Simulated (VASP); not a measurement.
# RbLuS2 (R-3m) in VASP: a series of runs

RbLuS2 is run at these levels: PBEsol; tasks: electric field gradients.

Everything below comes from runs of VASP 6.6.1. Logs are shortened: lines on timing, memory, paths and dates and some standing lists are left out, and cuts for length are marked.

## 1. The cell of the first run

Symmetry: R-3m, No. 166, trigonal system. The conventional cell has a = 3.978 Å, b = 3.978 Å, c = 22.762 Å, α = 90.00°, β = 90.00°, γ = 120.00°. Within 4.5 Å of Rb (site symmetry -3m) lie 6 S at 3.28 Å and 6 Rb at 3.98 Å and 6 Lu at 4.43 Å. Within 3.6 Å of Lu (site symmetry -3m) lie 6 S at 2.72 Å. Within 3.7 Å of S (site symmetry 3m) lie 3 Lu at 2.72 Å and 3 Rb at 3.28 Å and 3 S at 3.70 Å.

## 2. Electric field gradients, PBEsol (25.99 Å³/atom)

INCAR

```
ALGO     = Normal         # electronic algorithm
EDIFF    = 1E-8           # SCF threshold, eV
ENCUT    = 520            # plane-wave cutoff, eV
GGA      = PS             # functional
ISIF     = 2              # what is computed and relaxed
ISMEAR   = -1             # smearing method
LASPH    = True           # aspherical terms in the spheres
LCHARG   = False          # write CHGCAR
LEFG     = True         
LREAL    = False          # projectors in reciprocal space
LWAVE    = False          # write WAVECAR
NBANDS   = 31             # bands
NELM     = 80             # most SCF steps
PREC     = Accurate       # precision mode
SIGMA    = 0.01           # smearing width, eV
```

KPOINTS

```
k-points
0
Gamma
  9 9 9
```

POSCAR

```
RbLuS2
1.0
    1.9888244432      1.1482483277      7.5872093750
   -1.9888244432      1.1482483277      7.5872093750
    0.0000000000     -2.2964966553      7.5872093750
Rb Lu S
1 1 2
Direct
    0.0000000000      0.0000000000      0.0000000000
    0.5000000000      0.5000000000      0.5000000000
    0.2303000000      0.2303000000      0.2303000000
    0.7697000000      0.7697000000      0.7697000000
```

Potentials or basis: VASP PAW PBE potentials, release 64 (Rb_sv, Lu, S).

Started as:

```bash
$ cat potpaw_PBE.64/Rb_sv/POTCAR potpaw_PBE.64/Lu/POTCAR potpaw_PBE.64/S/POTCAR > POTCAR
$ mpirun -np 1 vasp_std > vasp.out
```

OUTCAR:

```text
EDIFF = 1E-8
   ENCUT = 520
   GGA = PS
   ISIF = 2
   ISMEAR = -1
   LASPH = True
   LREAL = False
   NELM = 80
   PREC = Accurate

 ion  position               nearest neighbor table
   1  0.000  0.000  0.000-   4 3.28   4 3.28   3 3.28   3 3.28   4 3.28   3 3.28   2 4.43   2 4.43
                             2 4.43   2 4.43   2 4.43   2 4.43
   2  0.500  0.500  0.500-   3 2.72   3 2.72   4 2.72   4 2.72   3 2.72   4 2.72   1 4.43   1 4.43
                             1 4.43   1 4.43   1 4.43   1 4.43
   3  0.230  0.230  0.230-   2 2.72   2 2.72   2 2.72   1 3.28   1 3.28   1 3.28
   4  0.770  0.770  0.770-   2 2.72   2 2.72   2 2.72   1 3.28   1 3.28   1 3.28

  LATTYP: Found a trigonal (rhomboedric) cell.
 ALAT       =     7.9271459548
 COS(alpha) =     0.8741105940

  Lattice vectors:

 A1 = (   1.9888244432,   1.1482483277,   7.5872093750)
 A2 = (  -1.9888244432,   1.1482483277,   7.5872093750)
 A3 = (   0.0000000000,  -2.2964966553,   7.5872093750)

Analysis of symmetry for initial positions (statically):
=====================================================================
 Subroutine PRICEL returns:
 Original cell was already a primitive cell.

 Routine SETGRP: Setting up the symmetry group for a
 trigonal (rhombohedral) supercell.

 Subroutine GETGRP returns: Found 12 space group operations
 (whereof 12 operations were pure point group operations)
 out of a pool of 12 trial point group operations.

The static configuration has the point symmetry D_3d.

Analysis of symmetry for dynamics (positions and initial velocities):
=====================================================================
 Subroutine PRICEL returns:
 Original cell was already a primitive cell.

 Routine SETGRP: Setting up the symmetry group for a
 trigonal (rhombohedral) supercell.

 Subroutine GETGRP returns: Found 12 space group operations
 (whereof 12 operations were pure point group operations)
 out of a pool of 12 trial point group operations.

The dynamic configuration has the point symmetry D_3d.

 Subroutine INISYM returns: Found 12 space group operations
 (whereof 12 operations are pure point group operations),
 and found     1 'primitive' translations

----------------------------------------------------------------------------------------

                                     Primitive cell

  volume of cell :     103.9598

  direct lattice vectors                    reciprocal lattice vectors
     1.988824443  1.148248328  7.587209375     0.251404794  0.145148626  0.043933588
    -1.988824443  1.148248328  7.587209375    -0.251404794  0.145148626  0.043933588
     0.000000000 -2.296496655  7.587209375     0.000000000 -0.290297251  0.043933588

  length of vectors
     7.927145955  7.927145955  7.927145955     0.293602885  0.293602885  0.293602885

  position of ions in fractional coordinates (direct lattice)
     0.000000000  0.000000000  0.000000000
     0.500000000  0.500000000  0.500000000
     0.230300000  0.230300000  0.230300000
     0.769700000  0.769700000  0.769700000

  ion indices of the primitive-cell ions
   primitive index   ion index
                 1           1
                 2           2
                 3           3
                 4           4

----------------------------------------------------------------------------------------

 KPOINTS: k-points

Automatic generation of k-mesh.
 Grid dimensions read from file:
 generate k-points for:    9    9    9

 Generating k-lattice:

  Cartesian coordinates                     Fractional coordinates (reciprocal lattice)
     0.027933866  0.016127625  0.004881510     0.111111111  0.000000000  0.000000000
    -0.027933866  0.016127625  0.004881510     0.000000000  0.111111111  0.000000000
     0.000000000 -0.032255250  0.004881510    -0.000000000 -0.000000000  0.111111111

  Length of vectors
     0.032622543  0.032622543  0.032622543
[... 41 lines left out ...]
   ions per type =               1   1   2
   NGX,Y,Z   is equivalent  to a cutoff of  12.58, 12.58, 12.58 a.u.
   NGXF,Y,Z  is equivalent  to a cutoff of  25.17, 25.17, 25.17 a.u.
 SYSTEM =  unknown system
   PREC   = accura    normal or accurate (medium, high low for compatibility)
   ISTART =      0    job   : 0-new  1-cont  2-samecut
   ICHARG =      2    charge: 1-file 2-atom 10-const
   ISPIN  =      1    spin polarized calculation?
   LNONCOLLINEAR =      F non collinear calculations
   LSORBIT =      F    spin-orbit coupling
   LASPH  =      T    aspherical Exc in radial PAW
   ENCUT  =  520.0 eV  38.22 Ry    6.18 a.u.  14.74 14.74 14.74*2*pi/ulx,y,z
   NELM   =     80;   NELMIN=  2; NELMDL= -5     # of ELM steps
   EDIFF  = 0.1E-07   stopping-criterion for ELM
   LREAL  =      F    real-space projection
   EDIFFG = 0.1E-06   stopping-criterion for IOM
   NSW    =      0    number of steps for IOM
   IBRION =     -1    ionic relax: 0-MD 1-quasi-New 2-CG
   NFREE  =      0    steps in history (QN), initial steepest desc. (CG)
   ISIF   =      2    stress and relaxation
   ISYM   =      2    0-nonsym 1-usesym 2-fastsym
   POTIM  = 0.5000    time-step for ionic-motion
   TEBEG  =    0.0;   TEEND  =   0.0 temperature during run
   PSTRESS=    0.0 pullay stress
   NELECT =      46.0000    total number of electrons
   NUPDOWN=      -1.0000    fix difference up-down
   EMIN   =  10.00;   EMAX   =-10.00  energy-range for DOS
   EFERMI =   0.00;   METHOD = LEGACY
   ISMEAR =    -1;   SIGMA  =   0.01  broadening in eV -4-tet -1-fermi 0-gaus
   EFERMI_NEDOS =   21; number of points for ismear=-14 and -15
   IALGO  =     38    algorithm
   IMIX   =      4    mixing-type and parameters
     AMIX     =   0.40;   BMIX     =  1.00
     AMIX_MAG =   1.60;   BMIX_MAG =  1.00
  volume/ion in A,a.u.               =      25.99       175.39
  Fermi-wavevector in a.u.,A,eV,Ry     =   1.247495  2.357424 21.173992  1.556244
  Thomas-Fermi vector in A             =   2.381625
   LORBIT       =      0    0 simple, 1 ext, 2 COOP (PROOUT), +10 PAW based schemes
   GGA     = PS    functional components
   LHFCALC =     F    Hartree Fock is set to
   AEXX    =    0.0000 exact exchange contribution
   IVDW    =     0    specifies the selected vdW correction
   LEPSILON=     F    determine dielectric tensor
   LRPA    =     F    only Hartree local field effects (RPA)
 non-spin polarized calculation
  energy-cutoff  :      520.00
  volume of cell :      103.96
 maximum number of plane-waves:      2827
   NGX = 29   NGY = 29   NGZ = 29

 number of electron      46.0000003 magnetization

 Free energy of the ion-electron system (eV)
  ---------------------------------------------------
  ext. energy  EPLUGINS =         0.00000000
  ---------------------------------------------------
  free energy    TOTEN  =       -22.11164088 eV

  energy without entropy =      -22.11164088  energy(sigma->0) =      -22.11164088

 E-fermi :   2.0478     XC(G=0):  -9.4582

 val. band max:        1.7457819535   @ k =   0.0000   0.0000   0.0000
 cond. band min:       3.9278735610   @ k =  -0.4444  -0.4444   0.1111
 fundamental gap:      2.1820916075
 Fermi energy:         2.0477660891

 k-point     1 :       0.0000    0.0000    0.0000
  band No.  band energies     occupation
      1     -53.2596      2.00000
      2     -24.2002      2.00000
      3     -23.9896      2.00000
      4     -23.8778      2.00000
      5     -23.8778      2.00000
      6      -9.9712      2.00000
[... 805 lines left out ...]
     30       8.2645      0.00000
     31       8.7953      0.00000

 [... further k-points ...]

------------------------ aborting loop because EDIFF is reached ----------------------------------------

  FORCE on cell =-STRESS in cart. coord.  units (eV):
  Direction    XX          YY          ZZ          XY          YZ          ZX
  --------------------------------------------------------------------------------------
  -------------------------------------------------------------------------------------
  Total       -0.9859120     -0.9859120     -0.7866303      0.0000000     -0.0000000      0.0000000
  in kB      -15.1943855    -15.1943855    -12.1231550      0.0000000     -0.0000000      0.0000000
  external PRESSURE =     -14.1706420 kB  Pullay stress =       0.0000000 kB

 VOLUME and BASIS-vectors are now :
 -----------------------------------------------------------------------------
  energy-cutoff  :      520.00
  volume of cell :      103.96
      direct lattice vectors                 reciprocal lattice vectors
     1.988824443  1.148248328  7.587209375     0.251404794  0.145148626  0.043933588
    -1.988824443  1.148248328  7.587209375    -0.251404794  0.145148626  0.043933588
     0.000000000 -2.296496655  7.587209375     0.000000000 -0.290297251  0.043933588

 POSITION                                       TOTAL-FORCE (eV/Angst)
 -----------------------------------------------------------------------------------
      0.00000      0.00000      0.00000        -0.000000     -0.000000      0.000000
      0.00000      0.00000     11.38081         0.000000      0.000000     -0.000000
      0.00000      0.00000      5.24200         0.000000     -0.000000     -0.129173
      0.00000      0.00000     17.51963         0.000000      0.000000      0.129173
 -----------------------------------------------------------------------------------
    total drift:                               -0.000000      0.000000      0.000000

  FREE ENERGIE OF THE ION-ELECTRON SYSTEM (eV)
  ---------------------------------------------------
  free  energy   TOTEN  =       -22.1116408815 eV

  energy  without entropy=      -22.1116408815  energy(sigma->0) =      -22.11164088

 Electric field gradients (V/A^2)
---------------------------------------------------------------------
 ion       V_xx      V_yy      V_zz      V_xy      V_xz      V_yz
---------------------------------------------------------------------
   1      28.245    28.245   -56.491     0.000     0.000    -0.000
   2     -18.871   -18.871    37.742    -0.000    -0.000    -0.000
   3       1.954     1.954    -3.908     0.000     0.000    -0.000
   4       1.954     1.954    -3.908    -0.000    -0.000    -0.000
---------------------------------------------------------------------

 Electric field gradients after diagonalization (V/A^2)
 (convention: |V_zz| > |V_xx| > |V_yy|)
----------------------------------------------------------------------
 ion       V_xx      V_yy      V_zz     asymmetry (V_yy - V_xx)/ V_zz
----------------------------------------------------------------------
   1      28.245    28.245   -56.491       0.000
   2     -18.871   -18.871    37.742       0.000
   3       1.954     1.954    -3.908       0.000
   4       1.954     1.954    -3.908       0.000
----------------------------------------------------------------------

           NMR quadrupolar parameters

 Cq : quadrupolar parameter    Cq=e*Q*V_zz/h
 eta: asymmetry parameters     (V_yy - V_xx)/ V_zz
 Q  : nuclear electric quadrupole moment in mb (millibarn)
----------------------------------------------------------------------
 ion       Cq(MHz)       eta       Q (mb)
----------------------------------------------------------------------
   1      -0.137       0.000       1.000
   2       0.091       0.000       1.000
   3      -0.009       0.000       1.000
   4      -0.009       0.000       1.000
----------------------------------------------------------------------
```

It took 20 min on 1 thread of Intel Xeon Platinum 8259CL at 2.50GHz (Skylake/Cascade Lake), shared host; peak memory 0.7 GiB.

Results:

| Quantity | Value |
| --- | --- |
| Free energy | -22.1116 eV |
| Pressure | -1.4 GPa |
| Largest force | 0.129 eV/Å |
| Band gap on the k mesh | 2.18 eV (least direct gap 2.96 eV) |
| Largest electric field gradient by atom | Rb -56.5; Lu +37.7; S -3.9 V/Å² |

Forces in eV/Å, atoms in the order of the input:
```
Rb   0.000  0.000  0.000
Lu   0.000  0.000  0.000
S    0.000  0.000 -0.129
S    0.000  0.000  0.129
```

Stress tensor (GPa, compression positive):
```
-1.52  0.00  0.00
 0.00 -1.52  0.00
 0.00  0.00 -1.21
```

Electric field gradients, principal values (V/Å²):
```
atom    least   middle  greatest (by size)
1 Rb   28.245   28.245             -56.491
2 Lu  -18.871  -18.871              37.742
 3 S    1.954    1.954              -3.908
 4 S    1.954    1.954              -3.908
```

Caveat: without QUAD_EFG the Cq values of the log hold for a quadrupole moment of 1 mb, not for the nuclei; the PAW data sets were made with another functional, which shifts forces and pressure a little; spin-orbit coupling is left out, which moves the levels of the heavy elements. A k mesh can miss the band edges.

## 3. Electric field gradients, PBEsol (26.78 Å³/atom)

This run uses another cell than the first one, of 26.78 Å³/atom.

INCAR

```
ALGO     = Normal         # electronic algorithm
EDIFF    = 1E-8           # SCF threshold, eV
ENCUT    = 520            # plane-wave cutoff, eV
GGA      = PS             # functional
ISIF     = 2              # what is computed and relaxed
ISMEAR   = -1             # smearing method
LASPH    = T              # aspherical terms in the spheres
LCHARG   = F              # write CHGCAR
LEFG     = T            
LREAL    = F              # projectors in reciprocal space
LWAVE    = F              # write WAVECAR
NBANDS   = 31             # bands
NELM     = 100            # most SCF steps
PREC     = Accurate       # precision mode
SIGMA    = 0.01           # smearing width, eV
```

KPOINTS is that of step 2.

POSCAR

```
RbLuS2
1.0
    2.0087140071      1.1597315728      7.6630865024
   -2.0087140071      1.1597315728      7.6630865024
    0.0000000000     -2.3194631454      7.6630865024
Rb Lu S
1 1 2
Direct
    0.0000000000      0.0000000000      0.0000000000
    0.5000000000      0.5000000000      0.5000000000
    0.2303000000      0.2303000000      0.2303000000
    0.7697000000      0.7697000000      0.7697000000
```

Potentials or basis: VASP PAW PBE potentials, release 64 (Rb_sv, Lu, S).

Started as:

```bash
$ cat potpaw_PBE.64/Rb_sv/POTCAR potpaw_PBE.64/Lu/POTCAR potpaw_PBE.64/S/POTCAR > POTCAR
$ mpirun -np 1 vasp_std > vasp.out
```

OUTCAR:

```text
EDIFF = 1E-8
   ENCUT = 520
   GGA = PS
   ISIF = 2
   ISMEAR = -1
   LASPH = T
   LREAL = F
   NELM = 100
   PREC = Accurate

 ion  position               nearest neighbor table
   1  0.000  0.000  0.000-   4 3.32   3 3.32   4 3.32   4 3.32   3 3.32   3 3.32   2 4.48   2 4.48
                             2 4.48   2 4.48   2 4.48   2 4.48
   2  0.500  0.500  0.500-   3 2.74   4 2.74   3 2.74   3 2.74   4 2.74   4 2.74   1 4.48   1 4.48
                             1 4.48   1 4.48   1 4.48   1 4.48
   3  0.230  0.230  0.230-   2 2.74   2 2.74   2 2.74   1 3.32   1 3.32   1 3.32
   4  0.770  0.770  0.770-   2 2.74   2 2.74   2 2.74   1 3.32   1 3.32   1 3.32

  LATTYP: Found a trigonal (rhomboedric) cell.
 ALAT       =     8.0064226735
 COS(alpha) =     0.8741105940

  Lattice vectors:

 A1 = (   2.0087140071,   1.1597315728,   7.6630865024)
 A2 = (  -2.0087140071,   1.1597315728,   7.6630865024)
 A3 = (   0.0000000000,  -2.3194631454,   7.6630865024)

Analysis of symmetry for initial positions (statically):
=====================================================================
 Subroutine PRICEL returns:
 Original cell was already a primitive cell.

 Routine SETGRP: Setting up the symmetry group for a
[... 1020 lines left out ...]
      0.00000      0.00000     17.69483        -0.000000      0.000000      0.270880
 -----------------------------------------------------------------------------------
    total drift:                               -0.000000     -0.000000      0.000000

  FREE ENERGIE OF THE ION-ELECTRON SYSTEM (eV)
  ---------------------------------------------------
  free  energy   TOTEN  =       -22.0698756773 eV

  energy  without entropy=      -22.0698756773  energy(sigma->0) =      -22.06987568

 Electric field gradients (V/A^2)
---------------------------------------------------------------------
 ion       V_xx      V_yy      V_zz      V_xy      V_xz      V_yz
---------------------------------------------------------------------
   1      27.274    27.274   -54.548    -0.000     0.000    -0.000
   2     -19.270   -19.270    38.540    -0.000     0.000    -0.000
   3       2.086     2.086    -4.172     0.000     0.000    -0.000
   4       2.086     2.086    -4.172     0.000    -0.000    -0.000
---------------------------------------------------------------------

 Electric field gradients after diagonalization (V/A^2)
 (convention: |V_zz| > |V_xx| > |V_yy|)
----------------------------------------------------------------------
 ion       V_xx      V_yy      V_zz     asymmetry (V_yy - V_xx)/ V_zz
----------------------------------------------------------------------
   1      27.274    27.274   -54.548       0.000
   2     -19.270   -19.270    38.540       0.000
   3       2.086     2.086    -4.172       0.000
   4       2.086     2.086    -4.172       0.000
----------------------------------------------------------------------

           NMR quadrupolar parameters

 Cq : quadrupolar parameter    Cq=e*Q*V_zz/h
 eta: asymmetry parameters     (V_yy - V_xx)/ V_zz
 Q  : nuclear electric quadrupole moment in mb (millibarn)
----------------------------------------------------------------------
 ion       Cq(MHz)       eta       Q (mb)
----------------------------------------------------------------------
   1      -0.132       0.000       1.000
   2       0.093       0.000       1.000
   3      -0.010       0.000       1.000
   4      -0.010       0.000       1.000
----------------------------------------------------------------------
```

Wall time 18 min (1 thread of Intel Xeon Platinum 8259CL at 2.50GHz (Skylake/Cascade Lake), shared host); peak memory 0.72 GiB.

Results:

```
Free energy                             : -22.0699 eV
Pressure                                : -2.9 GPa
Largest force                           : 0.271 eV/Å
Band gap on the k mesh                  : 2.25 eV (least direct gap 2.99 eV)
Largest electric field gradient by atom : Rb -54.5; Lu +38.5; S -4.2 V/Å²
```

Forces on the atoms (eV/Å):
```
Rb   0.000  0.000  0.000
Lu   0.000  0.000  0.000
S    0.000  0.000 -0.271
S    0.000  0.000  0.271
```

Levels at points of the mesh, in eV from the valence-band top:
```
           k point  band 19  band 20  band 21  band 22  band 23  band 24  band 25  band 26  band 27  band 28
(0.00, 0.00, 0.00)    -1.65    -1.65    -0.26     0.00     0.00     3.03     3.54     3.65     3.65     5.38
```

Electric field gradients, principal values (V/Å²):
```tsv
atom	least	middle	greatest (by size)
1 Rb	27.274	27.274	-54.548
2 Lu	-19.270	-19.270	38.540
3 S	2.086	2.086	-4.172
4 S	2.086	2.086	-4.172
```

Caveat: without QUAD_EFG the Cq values of the log hold for a quadrupole moment of 1 mb, not for the nuclei; the PAW data sets were made with another functional, which shifts forces and pressure a little; spin-orbit coupling is left out, which moves the levels of the heavy elements. A k mesh can miss the band edges.

(Continued in part 2 of 2.)
